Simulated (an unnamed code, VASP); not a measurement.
# Cross-check of RhCl3 (RhCl3 monolayer (from C2/m)) between VASP and the unnamed code, part 2 of 2

One calculation is typed for both programs; each brings its own data sets. How far apart do they land? The cell is taken from a series of runs on this material, whose earlier steps may have relaxed, scaled, displaced or heated it; both programs get it as it stands.

VASP 6.6.1 and the unnamed code.

So far: The structure; VASP: single point, PBE0.

### 3. The unnamed code: single point, PBE0

Level of this step: the unnamed code beside VASP: Kohn-Sham DFT, plane waves, PBE0 (unnamed code).

The unnamed code runs on its default PAW (the set named soft_2) files.

The same cell, functional and mesh now go to the unnamed code.

input.yaml reads:

```yaml
crystal:
  lattice:
    - [6.0743382419, -0.0017497436, 0.0]
    - [-3.0361627104, 5.2611124427, 0.0]
    - [0.0, 0.0, 37.0]
  atoms:
    - { symbol: Rh, position: [0.6803093363, 0.0136709887, 0.5] }
    - { symbol: Rh, position: [0.0136709887, 0.6803093363, 0.5] }
    - { symbol: Cl, position: [-0.0070670064, 0.9929329936, 0.5353676022] }
    - { symbol: Cl, position: [0.3470013632, 0.7011277474, 0.5353903484] }
    - { symbol: Cl, position: [0.7011277474, 0.3470013632, 0.5353903484] }
    - { symbol: Cl, position: [0.7010473314, 0.7010473314, 0.4646323978] }
    - { symbol: Cl, position: [0.9928525776, 0.3469789618, 0.4646096516] }
    - { symbol: Cl, position: [0.3469789618, 0.9928525776, 0.4646096516] }
  periodic: [true, true, false]
basis:
  ecutwfc: 420
  xc_grid: 2
hamiltonian:
  xc: pbe0
kpoints:
  mp_grid: { grid: [2, 2, 1] }
scf:
  occupations: { method: fixed }
  max_iter: 100
output:
  forces: true
  eigenvalues: true
  write_potential: true
  volumetric_format: npy
```

Run with:

```console
> dft run input.yaml --threads 8 --pin off --max-ram 13189MiB --backend cpu --events-out ev --progress --plain --runs-dir out
```

Numbers of over 12 decimals in the logs are rounded to 6 here.

The log of the run:

```text
Engine: dft, aarch64-unknown-linux-gnu
Pseudopotentials: kind: paw
Pseudopotential: Rh, paw, valence charge 17, recommended cutoff 420 eV (normal), Rh.paw
Pseudopotential: Cl, paw, valence charge 7, recommended cutoff 420 eV (normal), Cl.paw
Functional definition: PBE0
  parameter a = 0.25
  parameter kappa = 0.804
  parameter beta = 0.066725
  exchange = (1 - a)*pbe_x(kappa = kappa, mu = beta*pi^2/3) + a*exact_x
  correlation = pbe_c(beta = beta)
davidson cushion auto → on  (no smearing: the cushion is to keep the highest requested band from converging to the state above it; pin scf.eigensolver.cushion to override)
Crystal: 8 atoms, lattice volume = 1182.241 Å³
Basis set: ecut = 420 eV, 23085 PW (Γ), exchange–correlation on 90×90×500 points (8 copies of the dense FFT grid, shifted against one another)
Bands: 46, of which v1, the nominal top of the filled ones, is band 38 counted from 1 (37 counted from 0)
Symmetry: 4 space group operations
Space group: C2/m (ITA 12), of the structure as read, at distance tolerance 1.1e-4 Å
k-points: 3 of 4
Non-local potential: Rh, projectors of the file, l = 0: 3, l = 1: 2, l = 2: 2, l = 3: 1
Non-local potential: Cl, projectors of the file, l = 0: 2, l = 1: 2, l = 2: 2
PAW form: soft (Blöchl's): semilocal exchange-correlation on the pseudo side does not see the compensation charge
PAW frozen core: Rh, regenerated for the run's functional, and the local potential with it (the file was generated under x = pbe(κ = 0.804, μ = 0.219515), c = pbe(β = 0.066725))
PAW frozen core: Cl, regenerated for the run's functional, and the local potential with it (the file was generated under x = pbe(κ = 0.804, μ = 0.219515), c = pbe(β = 0.066725))
PAW one-centre angular grid: Rh, 590 points (default); XC on 64 Gauss nodes
PAW one-centre angular grid: Cl, 110 points (default); XC on 64 Gauss nodes
Initial density: superposition of atomic densities (neutral atoms: chi_scale 0, normalization atom), corrected by the library's trained network
Initial wavefunctions: pseudopotential atomic-orbital guess
Functional: x = pbe(κ = 0.804, μ = 0.219515), c = pbe(β = 0.066725), warm-up for x = 0.75 pbe(κ = 0.804, μ = 0.219515) + 0.25 exact, c = pbe(β = 0.066725)
SCF iter   1: F=—  HF=-19287.897505 eV  |F-HF|=—  |Δ(HF+E_count)|=         —  Δρ=1.19e-3  dr2=2.38e-2  ethr=1.77e-3  ⟨swp⟩=16.7  Hψ=724  notcnv=0
preconditioner: auto → none  [insulator: Δε(μ)=1.648 eV  Ē_g=9.537 eV  n_scr=110 (ndim 8)  ℏωp=8.4 eV  f_vac=0.826]
SCF iter   2: F=—  HF=-19287.910575 eV  |F-HF|=—  |Δ(HF+E_count)|=   1.31e-2  Δρ=1.71e-3  dr2=5.16e-2  ethr=3.13e-5  ⟨swp⟩=5.3  Hψ=499  notcnv=0  defer=8
SCF iter   3: F=—  HF=-19287.902749 eV  |F-HF|=—  |Δ(HF+E_count)|=   7.83e-3  Δρ=3.70e-4  dr2=2.75e-3  ethr=3.13e-5  ⟨swp⟩=14.3  Hψ=403  notcnv=0
iter 4 solved again at ethr=2.08e-7 eV; its pass at ethr=3.62e-6 eV (dr2=1.58e-4 eV) is discarded
SCF iter   4: F=-19287.903137 eV  HF=-19287.902996 eV  |F-HF|=1.40e-4  |Δ(HF+E_count)|=   2.47e-4  Δρ=1.23e-4  dr2=1.69e-4  ethr=2.08e-7  ⟨swp⟩=4.7  Hψ=737  notcnv=0  defer=4
SCF 1 stopped early in 4 iterations: F = -19287.903137 eV  dr2 = 1.69e-4
  greatest PAW one-centre occupation: 1.000 electrons in one spin orbital (limit 2), on the Rh atom at site 1 (counted from 0), in its partial waves of l = 0
Initial density: handed on by an earlier stage of this run
Initial wavefunctions: those handed on with the density
Functional: x = 0.75 pbe(κ = 0.804, μ = 0.219515) + 0.25 exact, c = pbe(β = 0.066725)
Frozen-core exchange: fock
SCF iter   1: F=—  HF=-19296.889089 eV  |F-HF|=—  |Δ(HF+E_count)|=         —  Δρ=5.10e-3  dr2=2.23e-1  ethr=2.22e-6  ⟨swp⟩=17.3  Hψ=806  notcnv=2
preconditioner: auto → none  [insulator: Δε(μ)=4.003 eV  Ē_g=11.889 eV  n_scr=110 (ndim 8)  ℏωp=8.4 eV  f_vac=0.827]
SCF iter   2: F=—  HF=-19296.897081 eV  |F-HF|=—  |Δ(HF+E_count)|=   7.99e-3  Δρ=3.53e-3  dr2=2.71e-1  ethr=2.22e-6  ⟨swp⟩=7.7  Hψ=661  notcnv=0  defer=1
SCF iter   3: F=—  HF=-19296.844552 eV  |F-HF|=—  |Δ(HF+E_count)|=   5.25e-2  Δρ=1.65e-3  dr2=2.26e-2  ethr=2.22e-6  ⟨swp⟩=5.0  Hψ=577  notcnv=0
SCF iter   4: F=—  HF=-19296.930341 eV  |F-HF|=—  |Δ(HF+E_count)|=   8.58e-2  Δρ=1.28e-3  dr2=1.09e-2  ethr=2.22e-6  ⟨swp⟩=6.3  Hψ=557  notcnv=0  defer=2
SCF iter   5: F=—  HF=-19296.928129 eV  |F-HF|=—  |Δ(HF+E_count)|=   2.21e-3  Δρ=1.69e-4  dr2=1.05e-3  ethr=2.22e-6  ⟨swp⟩=6.3  Hψ=453  notcnv=0
SCF iter   6: F=—  HF=-19296.933429 eV  |F-HF|=—  |Δ(HF+E_count)|=   5.30e-3  Δρ=3.02e-4  dr2=5.28e-4  ethr=7.28e-8  ⟨swp⟩=7.0  Hψ=581  notcnv=0  defer=2
SCF iter   7: F=—  HF=-19296.933306 eV  |F-HF|=—  |Δ(HF+E_count)|=   1.23e-4  Δρ=1.90e-5  dr2=7.53e-5  ethr=7.28e-8  ⟨swp⟩=4.0  Hψ=437  notcnv=0  defer=8
SCF iter   8: F=-19296.933644 eV  HF=-19296.933674 eV  |F-HF|=2.97e-5  |Δ(HF+E_count)|=   3.68e-4  Δρ=7.77e-5  dr2=4.26e-5  ethr=1.88e-9  ⟨swp⟩=6.3  Hψ=632  notcnv=0  defer=8
SCF 2 stopped early in 8 iterations: F = -19296.933644 eV  dr2 = 4.26e-5
  Residual-converged pass: ⟨swp⟩=4.0  Hψ=384  notcnv=0  max |occ|·‖R‖ = 6.1e-6 eV (tolerance 6.7e-6 eV)  dr2=4.26e-5  dr2_onsite=1.19e-6  max |Δocc| = 0.0e0
hybrid outer 1: dexx = +1.202e-1 eV, tail = 3.22e-4 eV
Frozen-core exchange: fock
SCF iter   1: F=—  HF=-19296.933341 eV  |F-HF|=—  |Δ(HF+E_count)|=         —  Δρ=5.14e-5  dr2=1.80e-5  ethr=2.12e-6  ⟨swp⟩=3.7  Hψ=363  notcnv=0
preconditioner: auto → none  [insulator: Δε(μ)=4.092 eV  Ē_g=11.936 eV  n_scr=110 (ndim 8)  ℏωp=8.4 eV  f_vac=0.829]
SCF iter   2: F=—  HF=-19296.933339 eV  |F-HF|=—  |Δ(HF+E_count)|=   2.06e-6  Δρ=1.39e-5  dr2=2.32e-6  ethr=2.20e-8  ⟨swp⟩=4.3  Hψ=403  notcnv=0  defer=8
SCF iter   3: F=—  HF=-19296.933345 eV  |F-HF|=—  |Δ(HF+E_count)|=   5.70e-6  Δρ=1.10e-5  dr2=1.36e-6  ethr=7.62e-10  ⟨swp⟩=5.3  Hψ=474  notcnv=0  defer=8
SCF iter   4: F=—  HF=-19296.933345 eV  |F-HF|=—  |Δ(HF+E_count)|=   1.44e-7  Δρ=4.96e-6  dr2=1.21e-7  ethr=7.62e-10  ⟨swp⟩=4.3  Hψ=375  notcnv=0  defer=8
SCF iter   5: F=—  HF=-19296.933345 eV  |F-HF|=—  |Δ(HF+E_count)|=   6.35e-8  Δρ=2.11e-6  dr2=9.74e-8  ethr=1.36e-10  ⟨swp⟩=5.0  Hψ=453  notcnv=0  defer=8
SCF iter   6: F=-19296.933345 eV  HF=-19296.933345 eV  |F-HF|=1.95e-8  |Δ(HF+E_count)|=   2.14e-8  Δρ=1.03e-6  dr2=2.12e-8  ethr=1.22e-10  ⟨swp⟩=4.0  Hψ=332  notcnv=0  defer=8
SCF 3 converged in 6 iterations: F = -19296.933345 eV  dr2 = 2.12e-8
  Residual-converged pass: ⟨swp⟩=4.7  Hψ=462  notcnv=0  max |occ|·‖R‖ = 8.7e-7 eV (tolerance 8.9e-7 eV)  dr2=1.99e-8  dr2_onsite=7.22e-10  max |Δocc| = 0.0e0
hybrid outer 2: dexx = +7.235e-6 eV, tail = 2.28e-7 eV, Δε = 4.74e-3 eV (about 1.43e-4 eV left of the loop's levels), ΔF = 9.14e-4 eV/Å (tail 7.81e-4)
hybrid SCF converged: 2 outer / 14 inner (+4 warm-up), last move |dexx| = 7.24e-6 eV, tail = 2.28e-7 eV
Stability not checked: this state was not tested for a lower state beside it, because the functional holds exact exchange (a hybrid, or Hartree-Fock), whose exchange loop this test does not read (fock_operator; see scf.lower_state_search)
Free energy (F): -19296.933345 eV
Frozen-core exchange: fock
Harris-Foulkes:  -19296.933345 eV  (|F-HF|=1.95e-8)
Internal energy: -19296.933345 eV  (E = F + TS)
E sigma→0 (E₀):  -19296.933345 eV
Fermi energy:    -8.264348 eV
--- Per-component energies (eV) ---
  E_band       = -1857.066894
  E_kinetic    = 2105.084565
  E_local      = -137999.342682  (includes V_loc(G=0)·N_el)
  E_nonlocal   = 878.236844
  E_hartree    = 67568.514103
  E_xc         = -833.189370
  E_vxc        = -988.254293  (∫ρ·V_xc dr)
  E_exx        = -247.991919  (= α·E_x^exact, valence–valence)
  E_paw        = -11137.641962  (= ΣΔE_a)
  E_vpaw       = -493.858344  (= ΣTr[D̂ρ^β])
  E_aug_tail   = 0.002256  (compensation charges beyond the density's cutoff)
  E_ewald      = 60371.059986
  E_core_change = -1.665171  (= ΣΔE_core)
  E_smearing   = -0.000000  (= −TS)
  E_closure    = 0.000004  (closes the sum)
  Σ components = -19296.933345   (vs F -19296.933345, Δ=-3.64e-12)
--- Forces (eV/Å), atoms counted from 1 ---
  atom   1  Rh     0.00193311    -0.00111670     0.00000000
  atom   2  Rh    -0.00193311     0.00111670     0.00000000
  atom   3  Cl    -0.07295886    -0.12629853    -0.21640805
  atom   4  Cl    -0.07341804     0.12629031    -0.21977624
  atom   5  Cl     0.14607941    -0.00050676    -0.21977624
  atom   6  Cl     0.07295886     0.12629853     0.21640805
  atom   7  Cl    -0.14607941     0.00050676     0.21977624
  atom   8  Cl     0.07341804    -0.12629031     0.21977624
  max |Σ_I F_I| component: 1.11e-16 eV/Å
--- Band table (eV) ---
  k-point 0: bands = [... 34 lower, -8.9610, -8.8122, -8.6211, -8.6208, -4.1035, -4.1023, -3.8239, -3.8235, ... 4 higher]
  k-point 1: bands = [... 34 lower, -8.9137, -8.7175, -8.5619, -8.2643, -4.1714, -4.0328, -4.0311, -3.9494, ... 4 higher]
  k-point 2: bands = [... 34 lower, -8.9126, -8.7174, -8.5627, -8.2645, -4.1726, -4.0329, -4.0304, -3.9489, ... 4 higher]
  the weakly bound empty levels are not read free of the cell's end (exact_exchange)
```

Elapsed: 2.9 min, on 8 threads of Arm Neoverse N1, shared host; peak memory 3 GiB.

In the SCF lines HF is the Harris–Foulkes energy and dr2 the Hartree energy of the density residual, in eV; the loop may stop once dr2 is under the threshold and the program's other checks hold. Hψ counts applications of the Hamiltonian.

### 4. Side by side

Known differences besides the potentials themselves: exact exchange at q = 0 is treated differently, which shows on coarse meshes; VASP keeps PBE cores, the unnamed code makes them for the functional; fixed occupations in the unnamed code, narrow Gaussian smearing in VASP; the unnamed code cuts the interaction across the vacuum, VASP repeats the sheet with a dipole correction (LDIPOL); the data sets hold 76 valence electrons in the unnamed code (on its default PAW (the set named soft_2) files) and 72 in VASP; the cutoff is 420 eV in the unnamed code and 400 eV in VASP; VASP takes a coarser grid for exact exchange (PRECFOCK = Fast). Total energies have different zeros and are not compared.

Compared:

| quantity | unnamed code | VASP | difference |
| --- | --- | --- | --- |
| gap on the k mesh (eV) | 4.092 | 4.113 | -0.021 |

Forces (eV/Å; atoms numbered as in POSCAR):

| atom | unnamed code x, y, z | VASP x, y, z |
| --- | --- | --- |
| Rh1 | 0.002, -0.001, 0.000 | 0.002, -0.001, 0.000 |
| Rh2 | -0.002, 0.001, 0.000 | -0.002, 0.001, 0.000 |
| Cl3 | -0.073, -0.126, -0.216 | -0.076, -0.131, -0.238 |
| Cl4 | -0.073, 0.126, -0.220 | -0.076, 0.131, -0.241 |
| Cl5 | 0.146, -0.001, -0.220 | 0.151, -0.001, -0.241 |
| Cl6 | 0.073, 0.126, 0.216 | 0.076, 0.131, 0.238 |
| Cl7 | -0.146, 0.001, 0.220 | -0.151, 0.001, 0.241 |
| Cl8 | 0.073, -0.126, 0.220 | 0.076, -0.131, 0.241 |

The forces differ by 11 meV/Å r.m.s., which is 7.8 % of the r.m.s. force of 0.142 eV/Å (both taken over all components). A gap on the mesh is an upper bound, since the band edges may lie between its points. Where the cell holds vacuum, a pressure given here is an average over it and none of the material.

### 5. Summary of results

| Item | Value |
| --- | --- |
| r.m.s. force difference (single point, PBE0) | 11 meV/Å |

The r.m.s. force difference is 11 meV/Å (single point, PBE0), within the 12 meV/Å picked in this series as the mark of a large difference. The data sets hold unlike numbers of valence electrons (76 in the unnamed code and 72 in VASP), so part of the differences may come from the potentials. How closely two codes agree says nothing of how well the functional describes the real material.

[Lines on the potential files, build, host, timing and source positions are cut from VASP's logs without a mark.]

[Logs are printed without paths, hosts, clocks, repeated set-up lines and the standing remarks that a program may print on its own settings, such as how far it seeks lower states.]

[Hosts, paths, dates, database ids (printed as entryN), source tags and the programs' standing remarks are cut or masked in the printed files.]

[VASP runs that did not converge can be left out without a line of their own.]
